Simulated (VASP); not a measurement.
# GdIn (Pm-3m) in VASP: single point with LDA

Aim: the single point of GdIn with LDA.

All numbers are computed with VASP 6.6.1; they aren't measurements. Logs are shortened: lines on timing, memory, paths and dates and some standing lists are left out, and cuts for length are marked.

## Step 1: The cell of the first run

Symmetry: Pm-3m, No. 221, cubic system. Conventional cell: a = 3.830 Å, b = 3.830 Å, c = 3.830 Å, α = 90.00°, β = 90.00°, γ = 90.00°. Within 4.4 Å of Gd (site symmetry m-3m) lie 8 In at 3.32 Å and 6 Gd at 3.83 Å. Within 4.4 Å of In (site symmetry m-3m) lie 8 Gd at 3.32 Å and 6 In at 3.83 Å.

## Step 2: Single point, LDA, collinear spin, antiferromagnetic start

Input file INCAR:

```
PREC = Accurate
ENCUT = 520
EDIFF = 1E-6
ISMEAR = -1
SIGMA = 0.1
LREAL = F
LASPH = T
NELM = 150
ALGO = Normal
ISIF = 2
LWAVE = F
LCHARG = F
ISPIN = 2
MAGMOM = 7 -7 0 0
LORBIT = 11
LMAXMIX = 6
GGA = CA
NBANDS = 43
```

Input file KPOINTS:

```
Automatic mesh
0
Gamma
  7 7 4
```

Input file POSCAR:

```
GdIn
1.0
    3.8300000000      0.0000000000      0.0000000000
    0.0000000000      3.8300000000      0.0000000000
    0.0000000000      0.0000000000      7.6600000000
Gd In
2 2
Direct
    0.0000000000      0.0000000000      0.0000000000
    0.0000000000      0.0000000000      0.5000000000
    0.5000000000      0.5000000000      0.2500000000
    0.5000000000      0.5000000000      0.7500000000
```

Potentials or basis: VASP PAW PBE potentials, release 64 (Gd, In_d).

Started as:

```
> cat potpaw_PBE.64/Gd/POTCAR potpaw_PBE.64/In_d/POTCAR > POTCAR
> mpirun -np 1 vasp_std > vasp.out
```

OUTCAR:

```text
PREC = Accurate
   ENCUT = 520
   EDIFF = 1E-6
   ISMEAR = -1
   LREAL = F
   LASPH = T
   NELM = 150
   ISIF = 2
   ISPIN = 2
   LORBIT = 11
   GGA = CA

 ion  position               nearest neighbor table
   1  0.000  0.000  0.000-   3 3.32   4 3.32   3 3.32   4 3.32   3 3.32   4 3.32   3 3.32   4 3.32

   2  0.000  0.000  0.500-   3 3.32   4 3.32   3 3.32   4 3.32   3 3.32   4 3.32   3 3.32   4 3.32

   3  0.500  0.500  0.250-   1 3.32   2 3.32   1 3.32   2 3.32   1 3.32   2 3.32   1 3.32   2 3.32
                             4 3.83   4 3.83
   4  0.500  0.500  0.750-   1 3.32   2 3.32   1 3.32   2 3.32   1 3.32   2 3.32   1 3.32   2 3.32
                             3 3.83   3 3.83

  LATTYP: Found a simple tetragonal cell.
 ALAT       =     3.8300000000
 C/A-ratio  =     2.0000000000

  Lattice vectors:

 A1 = (   3.8300000000,   0.0000000000,   0.0000000000)
 A2 = (   0.0000000000,   3.8300000000,   0.0000000000)
 A3 = (   0.0000000000,   0.0000000000,   7.6600000000)

Analysis of symmetry for initial positions (statically):
=====================================================================
 Subroutine PRICEL returns following result:

  LATTYP: Found a simple cubic cell.
 ALAT       =     3.8300000000
[... 12 lines left out ...]
 Subroutine GETGRP returns: Found 16 space group operations
 (whereof 16 operations were pure point group operations)
 out of a pool of 16 trial point group operations.

The static configuration has the point symmetry D_4h.

Analysis of symmetry for dynamics (positions and initial velocities):
=====================================================================
 Subroutine PRICEL returns following result:

  LATTYP: Found a simple cubic cell.
 ALAT       =     3.8300000000
[... 12 lines left out ...]
 Subroutine GETGRP returns: Found 16 space group operations
 (whereof 16 operations were pure point group operations)
 out of a pool of 16 trial point group operations.

The dynamic configuration has the point symmetry D_4h.

Analysis of structural, dynamic, and magnetic symmetry:
=====================================================================
 Subroutine PRICEL returns following result:

  LATTYP: Found a simple cubic cell.
 ALAT       =     3.8300000000
[... 12 lines left out ...]
 Subroutine GETGRP returns: Found 16 space group operations
 (whereof 16 operations were pure point group operations)
 out of a pool of 16 trial point group operations.

The overall configuration has the point symmetry D_4h.

 Subroutine INISYM returns: Found 16 space group operations
 (whereof 16 operations are pure point group operations),
[... 125 lines left out ...]
   LEPSILON=     F    determine dielectric tensor
   LRPA    =     F    only Hartree local field effects (RPA)
 spin polarized calculation
  energy-cutoff  :      520.00
  volume of cell :      112.36
 maximum number of plane-waves:      3042
   NGX = 15   NGY = 15   NGZ = 29

 number of electron      61.9999995 magnetization      -0.0000000

 number of electron      61.9999995 magnetization       0.0000000

 Free energy of the ion-electron system (eV)
  ---------------------------------------------------
  ext. energy  EPLUGINS =         0.00000000
  ---------------------------------------------------
  free energy    TOTEN  =       -32.01681378 eV

  energy without entropy =      -31.82464658  energy(sigma->0) =      -31.92073018

 E-fermi :   5.0668     XC(G=0): -10.6163

 val. band max:        5.0483990001   @ k =   0.2857   0.2857   0.5000
 cond. band min:       5.0797214895   @ k =   0.4286   0.4286   0.5000
 fundamental gap:      0.0313224894
 Fermi energy:         5.0667720121

 spin component 1

 k-point     1 :       0.0000    0.0000    0.0000
  band No.  band energies     occupation
      1     -39.7048      1.00000
      2     -36.8639      1.00000
      3     -17.3649      1.00000
      4     -17.2357      1.00000
      5     -17.2357      1.00000
      6     -15.2843      1.00000
[... 1093 lines left out ...]
     42       6.7869      0.00000
     43       7.7791      0.00000

 [... further k-points ...]

 spin component 2

 k-point     1 :       0.0000    0.0000    0.0000
  band No.  band energies     occupation
      1     -39.7048      1.00000
      2     -36.8639      1.00000
      3     -17.3649      1.00000
      4     -17.2357      1.00000
      5     -17.2357      1.00000
      6     -15.2843      1.00000
[... 1093 lines left out ...]
     42       6.7869      0.00000
     43       7.7791      0.00000

 [... further k-points ...]

------------------------ aborting loop because EDIFF is reached ----------------------------------------

  FORCE on cell =-STRESS in cart. coord.  units (eV):
  Direction    XX          YY          ZZ          XY          YZ          ZX
  --------------------------------------------------------------------------------------
  -------------------------------------------------------------------------------------
  Total       -3.5800309     -3.5800309     -3.2848604      0.0000000      0.0000000      0.0000000
  in kB      -51.0470961    -51.0470961    -46.8383062      0.0000000      0.0000000      0.0000000
  external PRESSURE =     -49.6441661 kB  Pullay stress =       0.0000000 kB

 VOLUME and BASIS-vectors are now :
 -----------------------------------------------------------------------------
  energy-cutoff  :      520.00
  volume of cell :      112.36
      direct lattice vectors                 reciprocal lattice vectors
     3.830000000  0.000000000  0.000000000     0.261096606  0.000000000  0.000000000
     0.000000000  3.830000000  0.000000000     0.000000000  0.261096606  0.000000000
     0.000000000  0.000000000  7.660000000     0.000000000  0.000000000  0.130548303

 POSITION                                       TOTAL-FORCE (eV/Angst)
 -----------------------------------------------------------------------------------
      0.00000      0.00000      0.00000         0.000000     -0.000000      0.000000
      0.00000      0.00000      3.83000         0.000000     -0.000000      0.000000
      1.91500      1.91500      1.91500         0.000000      0.000000     -0.000000
      1.91500      1.91500      5.74500        -0.000000      0.000000     -0.000000
 -----------------------------------------------------------------------------------
    total drift:                                0.000000      0.000000      0.000000

  FREE ENERGIE OF THE ION-ELECTRON SYSTEM (eV)
  ---------------------------------------------------
  free  energy   TOTEN  =       -32.0168137777 eV

  energy  without entropy=      -31.8246465836  energy(sigma->0) =      -31.92073018

 total charge

# of ion       s       p       d       f       tot
--------------------------------------------------
    1        2.032   5.558   0.505   7.098  15.193
    2        2.032   5.558   0.505   7.098  15.193
    3        0.939   0.712   9.831   0.000  11.482
    4        0.939   0.712   9.831   0.000  11.482
--------------------------------------------------
tot          5.943  12.540  20.671  14.195  53.350

 magnetization (x)

# of ion       s       p       d       f       tot
--------------------------------------------------
    1        0.003  -0.053   0.136   6.681   6.766
    2       -0.003   0.053  -0.136  -6.681  -6.766
    3        0.000   0.000   0.000   0.000   0.000
    4        0.000   0.000   0.000   0.000   0.000
--------------------------------------------------
tot          0.000   0.000   0.000   0.000   0.000
```

stdout:

```text
POSCAR found type information on POSCAR GdIn
 POSCAR found :  2 types and       4 ions
 scaLAPACK will be used
 -----------------------------------------------------------------------------
|                                                                             |
|                                                                             |
|     You enforced a specific xc type in the INCAR file but a different       |
|     I HOPE YOU KNOW WHAT YOU ARE DOING!                                     |
|                                                                             |
 -----------------------------------------------------------------------------

 LDA part: xc-table for (Slater(with rela. corr.)+CA(PZ))
 , standard interpolation
 POSCAR, INCAR and KPOINTS ok, starting setup
 FFT: planning ... GRIDC
 FFT: planning ... GRID_SOFT
 FFT: planning ... GRID
 WAVECAR not read
 entering main loop
```

It took 14 min on 1 thread of AMD EPYC 7R43 (Zen 3), shared host; peak memory 0.32 GiB.

Results:

```yaml
Free_energy: -32.0168 eV
Pressure: -5.0 GPa
Band_gap_on_the_k_mesh: zero (filled and empty bands overlap)
Net_moment: 0.00 μB per cell
Site_moments: Gd +6.77, -6.77; In +0.00 μB
Valence_electrons_inside_the_program's_atomic_spheres: Gd 15.19; In 11.48
```

Stress tensor (GPa, compression positive):
```
-5.10  0.00  0.00
 0.00 -5.10  0.00
 0.00  0.00 -4.68
```

Caveat: the cell stands under tension; the antiferromagnetic order is the one typed at the start, and another may lie lower; the PAW data sets were made with another functional, which shifts forces and pressure a little; spin-orbit coupling is left out, which moves the levels of the heavy elements; semilocal functionals describe open f shells poorly, which spoils levels, moments and volumes.

The gap in the log of VASP goes by the Fermi energy; the results here count the filled bands.